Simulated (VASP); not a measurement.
# A single sheet of HgBr2 in VASP, part 2 of 2

How does a single sheet of HgBr2 behave as a surface?

VASP 6.6.1; r2SCAN; plane waves and PAW (Br, Hg).

So far. Step 2 (Relaxing the slab): The run ended after 12 ionic steps, 0.036 eV below its first step, once the forces on the free atoms met EDIFFG = -0.03.

### Step 3. Potential and states of the slab

A static run writes the electrostatic potential without exchange and correlation (LVHAR), which is flat in the vacuum and gives the level to count from. The dipole correction cancels the field that unlike faces would set up across the vacuum.

INCAR reads:

```
SYSTEM = HgBr2
PREC = Normal
ENCUT = 300
EDIFF = 1E-06
NELM = 120
ISMEAR = 0
SIGMA = 0.05
LREAL = .FALSE.
ALGO = Normal
METAGGA = R2SCAN
LASPH = .TRUE.
NBANDS = 61
LORBIT = 11
LWAVE = .FALSE.
LCHARG = .TRUE.
IDIPOL = 3
LDIPOL = .TRUE.
DIPOL = 0.5 0.5 0.5
LVHAR = .TRUE.
LVACPOTAV = .TRUE.
LELF = .TRUE.
NEDOS = 1500
```

POSCAR reads:

```
HgBr2
1.0
    7.1838422870      0.0000000000      0.0000000000
   -3.5919211430      6.2213899170      0.0000000000
    0.0000000000      0.0000000000     18.1686489108
Br Hg
6 3
Direct
    0.0001914513      0.6664697492      0.5855856277
    0.6662782989      0.9998085487      0.5855856277
    0.3335302508      0.3337217011      0.5855856277
    0.9995301938      0.3327169289      0.4144303031
    0.6672830711      0.6668132638      0.4144303031
    0.3331867362      0.0004698062      0.4144303031
    0.6666666670      0.3333333330      0.4995910440
    0.3333333330      0.6666666670      0.4999512481
    0.0000000000      0.0000000000      0.5003060185
```

KPOINTS reads:

```
Automatic mesh
0
Gamma
6 6 1
0 0 0
```

KPOINTS_OPT reads:

```
Line mode
14
Line-mode
Reciprocal
  0.00000000   0.00000000   0.00000000 GAMMA
  0.50000000   0.00000000   0.00000000 M

  0.50000000   0.00000000   0.00000000 M
  0.33333333   0.33333333   0.00000000 K

  0.33333333   0.33333333   0.00000000 K
  0.00000000   0.00000000   0.00000000 GAMMA
```

PAW data sets: Br and Hg (PBE family, release 64).

Launch:

```console
> mpirun -np 4 vasp_std
```

The log of the run:

```text
[banner, memory and clock lines left out]
running    4 mpi-ranks, on    1 nodes
 distrk:  each k-point on    4 cores,    1 groups
 distr:  one band on    1 cores,    4 groups

 POSCAR found type information on POSCAR BrHg
 POSCAR found :  2 types and       9 ions
 [... a notice as in an earlier step ...]

 LDA part: xc-table for (None), standard interpolation
|                                                                             |
|           W    W    AA    RRRRR   N    N  II  N    N   GGGG   !!!           |
|           W    W   A  A   R    R  NN   N  II  NN   N  G    G  !!!           |
|           W    W  A    A  R    R  N N  N  II  N N  N  G       !!!           |
|           W WW W  AAAAAA  RRRRR   N  N N  II  N  N N  G  GGG   !            |
|           WW  WW  A    A  R   R   N   NN  II  N   NN  G    G                |
|           W    W  A    A  R    R  N    N  II  N    N   GGGG   !!!           |
|                                                                             |
|     The number of bands has been changed from the values supplied in        |
|     The orbitals not found in the WAVECAR file will be initialized with     |
|     random numbers, which is usually adequate. For correlated               |
|     calculations, however, you should redo the groundstate calculation.     |
|     I found NBANDS = 61. Now, NBANDS = 64.                                  |
|                                                                             |

 POSCAR, INCAR and KPOINTS ok, starting setup
 FFT: planning ... GRIDC
 FFT: planning ... GRID_SOFT
 FFT: planning ... GRID
 WAVECAR not read
 entering main loop
       N       E                     dE             d eps       ncg     rms          rms(c)
DAV:   1     0.290146755157E+03    0.29015E+03   -0.20796E+04  1056   0.599E+02
DAV:   2    -0.193260472698E+03   -0.48341E+03   -0.45963E+03  1368   0.180E+02
DAV:   3    -0.253101568840E+03   -0.59841E+02   -0.59133E+02  1224   0.640E+01
DAV:   4    -0.254233772048E+03   -0.11322E+01   -0.11296E+01  1264   0.100E+01
DAV:   5    -0.254245764859E+03   -0.11993E-01   -0.11991E-01  1232   0.989E-01    0.119E+01
DAV:   6    -0.232117298066E+03    0.22128E+02   -0.11016E+01  1168   0.231E+01    0.169E+01
DAV:   7    -0.232183087988E+03   -0.65790E-01   -0.94398E-01  1216   0.361E+00    0.169E+01
DAV:   8    -0.232345666768E+03   -0.16258E+00   -0.10938E-01  1080   0.173E+00    0.192E+01
DAV:   9    -0.232513382109E+03   -0.16772E+00   -0.35730E+00  1128   0.885E+00    0.134E+01
DAV:  10    -0.232215219703E+03    0.29816E+00   -0.62951E-01  1040   0.480E+00    0.105E+01
DAV:  11    -0.232187596675E+03    0.27623E-01   -0.46180E-02  1128   0.708E-01    0.921E+00
DAV:  12    -0.232196124431E+03   -0.85278E-02   -0.19713E-03  1112   0.226E-01    0.966E+00
DAV:  13    -0.232176308777E+03    0.19816E-01   -0.81371E-03  1088   0.496E-01    0.815E+00
DAV:  14    -0.232124221980E+03    0.52087E-01   -0.19515E-01  1160   0.235E+00    0.206E+00
DAV:  15    -0.232129248409E+03   -0.50264E-02   -0.24845E-02  1216   0.575E-01    0.224E+00
DAV:  16    -0.232128591489E+03    0.65692E-03   -0.54979E-04  1104   0.135E-01    0.199E+00
DAV:  17    -0.232126089179E+03    0.25023E-02   -0.41252E-02  1192   0.104E+00    0.774E-01
DAV:  18    -0.232126162886E+03   -0.73708E-04   -0.53559E-03  1144   0.350E-01    0.236E-01
DAV:  19    -0.232126712397E+03   -0.54951E-03   -0.45100E-04  1096   0.826E-02    0.589E-02
DAV:  20    -0.232126994251E+03   -0.28185E-03   -0.20211E-04  1136   0.783E-02    0.138E-01
DAV:  21    -0.232127063085E+03   -0.68834E-04   -0.53332E-05  1144   0.447E-02    0.770E-02
DAV:  22    -0.232127058984E+03    0.41010E-05   -0.39426E-05  1136   0.351E-02    0.359E-02
DAV:  23    -0.232127079035E+03   -0.20051E-04   -0.12355E-05  1096   0.165E-02    0.100E-02
DAV:  24    -0.232127087096E+03   -0.80612E-05   -0.37556E-06   976   0.885E-03    0.131E-02
DAV:  25    -0.232127097297E+03   -0.10200E-04   -0.28380E-06   944   0.793E-03    0.278E-02
DAV:  26    -0.232127093151E+03    0.41455E-05   -0.18676E-06   864   0.801E-03    0.155E-02
DAV:  27    -0.232127098199E+03   -0.50477E-05   -0.22331E-06   864   0.766E-03    0.104E-03
DAV:  28    -0.232127091145E+03    0.70539E-05   -0.10040E-06   800   0.506E-03    0.425E-03
DAV:  29    -0.232127091861E+03   -0.71581E-06   -0.45004E-07   792   0.361E-03
|                                                                             |
|           W    W    AA    RRRRR   N    N  II  N    N   GGGG   !!!           |
|           W    W   A  A   R    R  NN   N  II  NN   N  G    G  !!!           |
|           W    W  A    A  R    R  N N  N  II  N N  N  G       !!!           |
|           W WW W  AAAAAA  RRRRR   N  N N  II  N  N N  G  GGG   !            |
|           WW  WW  A    A  R   R   N   NN  II  N   NN  G    G                |
|           W    W  A    A  R    R  N    N  II  N    N   GGGG   !!!           |
|                                                                             |
|     Did not find any points to average over, which means that no vacuum     |
|     field-free region was found. Please increase the size of  your cell     |
|     in the dimension of the dipole correction to obtain accurate            |
|     workfunction values.                                                    |
|                                                                             |

   1 F= -.23212709E+03 E0= -.23212709E+03  d E =-.727893E-11
 Start KPOINTS_OPT (optional k-point list driver)
k-point batch [1-8\42]
       N       E                     dE             ncg
DAV:   1    -0.178480789167E+04   -0.35540E+04     1056
DAV:   2    -0.574848235726E+04   -0.39637E+04     1328
DAV:   3    -0.621117846322E+04   -0.46270E+03     1216
DAV:   4    -0.621933220861E+04   -0.81537E+01     1256
DAV:   5    -0.621940940694E+04   -0.77198E-01     1224
DAV:   6    -0.621941067937E+04   -0.12724E-02     1248
DAV:   7    -0.621941070832E+04   -0.28946E-04     1224
DAV:   8    -0.621941070903E+04   -0.71041E-06     1008
[...]
k-point batch [41-42\42]
       N       E                     dE             ncg
DAV:   1     0.153205006191E+04   -0.87649E+03      272
DAV:   2     0.605503516994E+03   -0.92655E+03      344
DAV:   3     0.500651255806E+03   -0.10485E+03      304
DAV:   4     0.498943174033E+03   -0.17081E+01      336
DAV:   5     0.498926885351E+03   -0.16289E-01      288
DAV:   6     0.498926624541E+03   -0.26081E-03      320
DAV:   7     0.498926618687E+03   -0.58533E-05      296
DAV:   8     0.498926618544E+03   -0.14283E-06      256
```

It took 6.8 min on 4 MPI ranks of Intel Xeon Platinum 8259CL at 2.50GHz (Skylake/Cascade Lake), shared host; peak memory 0.9 GiB; 27 min of CPU time.

Parts of OUTCAR (step 3):

```text
The static configuration has the point symmetry C_3 .

 Found      8 irreducible k-points:

   k-points           NKPTS =      8   k-points in BZ     NKDIM =      8   number of bands    NBANDS=     64

   NELECT =      78.0000    total number of electrons

 dipolmoment           0.000000      0.000000      0.001366 electrons x Angstroem

 E-fermi :  -4.8784

 k-point     1 :       0.0000    0.0000    0.0000
  band No.  band energies     occupation
    ...
     35      -5.4399      2.00000
     36      -5.4373      2.00000
     37      -5.4373      2.00000
     38      -5.0974      2.00000
     39      -5.0974      2.00000
     40      -2.6561      0.00000
     41      -1.8674      0.00000
     42      -1.8629      0.00000
     43       0.5818      0.00000
     44       2.2475      0.00000
    ...

 k-point     2 :       0.1667   -0.0000    0.0000
  band No.  band energies     occupation
    ...
     35      -5.4745      2.00000
     36      -5.3520      2.00000
     37      -5.3365      2.00000
     38      -5.2912      2.00000
     39      -5.1307      2.00000
     40      -2.4559      0.00000
     41      -1.9499      0.00000
     42      -1.9016      0.00000
     43       0.9037      0.00000
     44       2.2378      0.00000
    ...

  Total       -2.0188403     -2.0188403     -0.4771762      0.0000003      0.0000000      0.0000000
  in kB       -3.9833247     -3.9833247     -0.9415048      0.0000007      0.0000000      0.0000000
  external PRESSURE =      -2.9693847 kB  Pullay stress =       0.0000000 kB

 POSITION                                       TOTAL-FORCE (eV/Angst)
 -----------------------------------------------------------------------------------
     -2.39253      4.14637     10.63930        -0.003795     -0.001203     -0.006982
      1.19520      6.22020     10.63930         0.000855      0.003888     -0.006982
      1.19733      2.07621     10.63930         0.002939     -0.002685     -0.006982
      5.98537      2.06996      7.52964         0.008571      0.009227      0.000387
      2.39852      4.14851      7.52964        -0.012276      0.002809      0.000387
      2.39187      0.00292      7.52964         0.003706     -0.012036      0.000387
      3.59192      2.07380      9.07689        -0.000000     -0.000000      0.014005
     -0.00000      4.14759      9.08344        -0.000000     -0.000000     -0.001069
      0.00000      0.00000      9.08988        -0.000000     -0.000000      0.006849
 -----------------------------------------------------------------------------------
    total drift:                               -0.000008      0.000015     -0.000068

  FREE ENERGIE OF THE ION-ELECTRON SYSTEM (eV)
  ---------------------------------------------------
  free  energy   TOTEN  =      -232.1270918607 eV

  energy  without entropy=     -232.1270918607  energy(sigma->0) =     -232.12709186

 vacuum level on the upper side and lower side of the slab         2.293         2.287

 total charge
# of ion       s       p       d       tot
------------------------------------------
    1        1.615   3.216   0.014   4.845
    2        1.615   3.216   0.014   4.845
    3        1.615   3.216   0.014   4.845
    4        1.615   3.216   0.014   4.845
    5        1.615   3.216   0.014   4.845
    6        1.615   3.216   0.014   4.845
    7        0.547   0.256   9.460  10.263
    8        0.547   0.255   9.460  10.262
    9        0.547   0.256   9.460  10.263
--------------------------------------------------
tot         11.331  20.064  28.464  59.860

[... 6 parts as in an earlier step ...]

[... 6 further parts left out ...]
```

Within 0.02 Å the cell has space group P-3m1; at a tight tolerance a small distortion makes it P3.

This step gave:

```
electronic cycles                                 : 29
Fermi energy                                      : -4.878 eV
least gap on mesh and path                        : 2.441 eV
least direct gap on mesh and path                 : 2.441 eV
dipole moment                                     : 0, 0, 0.001366 e·Å
vacuum levels                                     : 2.293, 2.287 eV
ionisation potentials of the upper and lower face : 7.390, 7.384 eV
electron affinities of the upper and lower face   : 4.949, 4.943 eV
```

Electronic bands along the path, in eV, zero at the valence-band top; v1 is the highest filled band, c1 the lowest empty one:

| point | v4 | v3 | v2 | v1 | c1 | c2 | c3 | c4 |
| --- | --- | --- | --- | --- | --- | --- | --- | --- |
| Γ | -0.34 | -0.34 | 0.00 | 0.00 | 2.44 | 3.23 | 3.23 | 5.68 |
| 0.54 of the way | -0.29 | -0.23 | -0.21 | -0.10 | 2.86 | 3.01 | 3.17 | 6.42 |
| M | -0.31 | -0.31 | -0.22 | -0.08 | 2.77 | 3.13 | 3.14 | 6.54 |
| 0.46 of the way | -0.25 | -0.18 | -0.17 | -0.08 | 2.82 | 3.08 | 3.08 | 6.55 |
| K | -0.36 | -0.08 | -0.08 | -0.08 | 2.96 | 2.97 | 2.97 | 6.55 |
| 0.46 of the way | -0.35 | -0.20 | -0.20 | -0.05 | 2.93 | 3.05 | 3.05 | 6.48 |
| Γ | -0.34 | -0.34 | 0.00 | 0.00 | 2.44 | 3.23 | 3.23 | 5.68 |

Of the projections kept (Br, Hg), the largest for each band there; the rest of the weight can lie on other orbitals:

| point | v4 | v3 | v2 | v1 | c1 | c2 | c3 | c4 |
| --- | --- | --- | --- | --- | --- | --- | --- | --- |
| Γ | Br 0.84 | Br 0.84 | Br 0.82 | Br 0.82 | Br 0.50 | Hg 0.51 | Hg 0.52 | Hg 0.61 |
| M | Br 0.87 | Br 0.87 | Br 0.84 | Br 0.83 | Hg 0.57 | Br 0.50 | Br 0.50 | Br 0.50 |
| K | Br 0.86 | Br 0.84 | Br 0.84 | Br 0.84 | Hg 0.53 | Hg 0.53 | Hg 0.53 | Hg 0.54 |
| Γ | Br 0.84 | Br 0.84 | Br 0.82 | Br 0.82 | Br 0.50 | Hg 0.51 | Hg 0.52 | Hg 0.61 |

The density of states has structure finer than the step of the table below, so its rows give means over 1 eV, whole bins alone (the curve runs from -12.0 to 10.3 eV). Peaks (eV: height): total -5.6: 51.2, -5.1: 60.5, -0.2: 33.5, 9.7: 27.5; Br s -5.3: 0.488, 6.7: 0.721, 6.9: 0.308, 7.2: 0.429; Br p -1.6: 9.57, -1.3: 9.71, -0.8: 6.82, -0.2: 19.6; Hg s -3.8: 4.45, 3.1: 7.03; Hg p 6.7: 2.07, 7.9: 1.52, 8.3: 2.06, 9.0: 3.76.

Means over bins of 0.091 eV. The density of states by energy, zero at the valence-band top; means over each step; values in states/eV/cell:

| energy (eV) | total | Br s | Br p | Hg s | Hg p | Hg d |
| --- | --- | --- | --- | --- | --- | --- |
| -7 | 0 | 0 | 0 | 0 | 0 | 0 |
| -6 | 7.89 | 0.0198 | 0.453 | 0.0177 | 0.00370 | 6.49 |
| -5 | 22.0 | 0.0982 | 0.559 | 0.0781 | 0.0113 | 19.3 |
| -4 | 4.79 | 0.0813 | 1.29 | 1.19 | 6.6e-4 | 0.472 |
| -3 | 2.04 | 0.0559 | 0.723 | 0.276 | 0.0475 | 0.126 |
| -2 | 8.80 | 0.0249 | 4.45 | 0.00749 | 0.402 | 0.339 |
| -1 | 8.85 | 0.0143 | 5.13 | 0.00452 | 0.247 | 0.224 |
| 0 | 11.4 | 0.0103 | 6.65 | 0.00234 | 0.00849 | 1.26 |
| 1 | 0 | 0 | 0 | 0 | 0 | 0 |
| 2 | 0.0494 | 0.00356 | 0.0126 | 0.0153 | 0 | 6.2e-4 |
| 3 | 5.94 | 0.103 | 1.87 | 2.17 | 0.00548 | 0.0349 |
| 4 | 0 | 0 | 0 | 0 | 0 | 0 |
| 5 | 1.7e-4 | 1.1e-5 | 0 | 0 | 3.0e-5 | 0 |
| 6 | 0.819 | 0.0527 | 0.0272 | 5.0e-4 | 0.141 | 0.00145 |
| 7 | 5.52 | 0.259 | 0.297 | 0.0222 | 0.804 | 0.00902 |
| 8 | 9.13 | 0.145 | 0.499 | 0.0138 | 1.02 | 0.0315 |
| 9 | 14.3 | 0.0257 | 0.923 | 0.00904 | 1.88 | 0.156 |

Zero at the Fermi level. The planar average of the electrostatic potential by height:

height (Å), planar average of the electrostatic potential (eV) and a bar from the least value:
```
      0.0       7.17 ##############################
      0.5       7.17 ##############################
      1.0       7.17 ##############################
      1.5       7.17 ##############################
      2.0       7.17 ##############################
      2.5       7.17 ##############################
      3.0       7.17 ##############################
      3.5       7.17 ##############################
      4.0       7.17 ##############################
      4.5       7.16 ##############################
      5.0       7.16 ##############################
      5.5       7.11 ##############################
      6.0       6.88 #############################
      6.5       5.76 ##########################
      7.0       0.23 ###########
      7.5      -3.54 
      8.0      -2.60 ###
      8.5       0.02 ##########
      9.0      -0.96 ########
      9.5      -0.36 #########
     10.0      -1.28 #######
     10.5      -3.68 
     11.0      -1.78 #####
     11.5       4.68 #######################
     12.0       6.68 #############################
     12.5       7.08 ##############################
     13.0       7.15 ##############################
     13.5       7.17 ##############################
     14.0       7.17 ##############################
     14.5       7.17 ##############################
     15.0       7.17 ##############################
     15.5       7.17 ##############################
     16.0       7.17 ##############################
     16.5       7.17 ##############################
     17.0       7.17 ##############################
     17.5       7.17 ##############################
     18.0       7.17 ##############################
```

Density of states in the PAW spheres, an atom over height of the layer and energy from the Fermi level.

Ten even steps from '0' (0.00 states/eV) to '9' (2.40 states/eV), each cell a mean:
```
000
000
000
626
939
202
303
202
515
515
202
212
101
000
000
000
010
252
131
000
000
000
```
Columns: height of the layer (Å) from 7.5 to 10.6; rows upwards: energy from the Fermi level (eV) from -4.9 to 0.5.

ELF in the ca plane at fractional y = 0.000, with atoms of Br and Hg within 0.2 Å of it. It is the smooth field of the valence electrons, not physical close to the nuclei.

Ten even steps from '0' (0.00) to '9' (0.90), each cell a mean:
```
00000000000000000012300131000000000000000000
00000000000000000001332322221000000000000000
00000000000000000000122246776310000000000000
00000000000000000000011589998631000000000000
00000000000000000000004898899852000000000000
00000000000000000000015896699853000000000000
00000000000000000000003898899742000000000000
00000000000000124554101589998631000000000000
00000000000001368888620157775310000000000000
00000000000002589999851012221000000000000000
00000000000124699868972000000000000000000000
00000000000013699868972000000000000000000000
00000000000213589999851000000000000000000000
00000000000001368997421110000000000000000000
00000000000000124543233321000000000000000000
00000000000000000112311231000000000000000000
00000000000010000013203132000000000000000000
```
Columns run along c (18.2 Å), rows up along a (7.2 Å). Atoms in or near the plane, at fractional coordinates: Br at (0.59, 0.67), Br at (0.41, 0.33), Hg at (0.50, 0.00).

Valence density in the ca plane at fractional y = 0.000, with atoms of Br and Hg within 0.2 Å of it. It is the smooth field of the valence electrons, not physical close to the nuclei.

Values in e/Å³, 9 rows by 16 columns, each cell a mean:
```
0.0 0.0 0.0 0.0 0.0 0.0 0.0 1.5 2.1 0.1 0.0 0.0 0.0 0.0 0.0 0.0
0.0 0.0 0.0 0.0 0.0 0.0 0.0 0.2 0.3 0.5 0.1 0.0 0.0 0.0 0.0 0.0
0.0 0.0 0.0 0.0 0.0 0.0 0.0 0.0 0.5 0.7 0.4 0.0 0.0 0.0 0.0 0.0
0.0 0.0 0.0 0.0 0.0 0.0 0.0 0.0 0.4 0.9 0.3 0.0 0.0 0.0 0.0 0.0
0.0 0.0 0.0 0.0 0.0 0.1 0.4 0.2 0.1 0.2 0.1 0.0 0.0 0.0 0.0 0.0
0.0 0.0 0.0 0.0 0.0 0.2 0.7 0.6 0.0 0.0 0.0 0.0 0.0 0.0 0.0 0.0
0.0 0.0 0.0 0.0 0.0 0.2 0.9 0.6 0.1 0.0 0.0 0.0 0.0 0.0 0.0 0.0
0.0 0.0 0.0 0.0 0.0 0.0 0.2 0.4 0.4 0.0 0.0 0.0 0.0 0.0 0.0 0.0
0.0 0.0 0.0 0.0 0.0 0.0 0.1 2.0 2.7 0.1 0.0 0.0 0.0 0.0 0.0 0.0
```
Columns run along c (18.2 Å), rows up along a (7.2 Å). Atoms in or near the plane, at fractional coordinates: Br at (0.59, 0.67), Br at (0.41, 0.33), Hg at (0.50, 0.00).

Electrostatic potential energy in the ca plane at fractional y = 0.000, with atoms of Br and Hg within 0.2 Å of it. With pseudopotentials it is smooth inside the atoms' cores, unlike the true potential.

Values in eV, 9 rows by 16 columns, each cell a mean:
```
  2   2   2   2   2   2   0 -15 -18  -1   2   2   2   2   2   2
  2   2   2   2   2   2   1  -3  -5  -8   1   2   2   2   2   2
  2   2   2   2   2   2   2   1 -10 -31  -6   2   2   2   2   2
  2   2   2   2   2   2   1   1  -7 -29  -5   2   2   2   2   2
  2   2   2   2   2   1  -7  -2   0  -2   1   2   2   2   2   2
  2   2   2   2   2  -2 -30 -15   1   2   2   2   2   2   2   2
  2   2   2   2   2  -1 -28 -13   0   1   2   2   2   2   2   2
  2   2   2   2   2   2  -2  -6  -7   0   2   2   2   2   2   2
  2   2   2   2   2   2   0 -17 -21  -2   2   2   2   2   2   2
```
Columns run along c (18.2 Å; values clipped at the 3rd and 97th percentile), rows up along a (7.2 Å). Atoms in or near the plane, at fractional coordinates: Br at (0.59, 0.67), Br at (0.41, 0.33), Hg at (0.50, 0.00).

The density of states holds every band computed, so its fall toward the upper end of the range is no gap.

The map of layer states is cut here 0.5 eV above the Fermi level, so it leaves out the states above that, and it starts at -5 eV, leaving out a taller peak below that would set the scale.

The vacuum level lies 7.39 eV above the highest filled level at the upper face; both faces agree, as the slab has next to no dipole.

The program found no field-free point at its default tolerance, but its printed level agrees with the flat part of the planar average.

### Step 4. Putting the energies together

This step: slab, r2SCAN; plane waves and PAW (VASP 6.6.1).

Derived from the runs above.

This step gave:

```
ionisation potential at the upper face : 7.390 eV
```

### Step 5. Results

```json
{"ionisation potential of the slab": "7.39 eV"}
```

The ionisation potential is 7.39 eV at both faces. The atom that ends on top (Br) moved inwards by 0.03 Å, counted from the mean of all atoms. Semilocal band edges put the ionisation potential too low and the gap too small. Spin-orbit coupling is left out, which matters for the heavy elements here. The cell in the plane was kept as given and was not relaxed here. The slab has a gap, so the level below the vacuum is counted from the highest filled level.

[Lines on the potential files, build, host, timing and source positions are cut from VASP's logs without a mark.]

[Logs are printed without paths, hosts, clocks, repeated set-up lines and the standing remarks that a program may print on its own settings, such as how far it seeks lower states.]

[Hosts, paths, dates, database ids (printed as entryN), source tags and the programs' standing remarks are cut or masked in the printed files.]

[In band tables of VASP the shares of atoms and orbitals are scaled to a sum of 1 inside the atoms' spheres.]

[Runs that stopped without an error message from VASP are left out.]
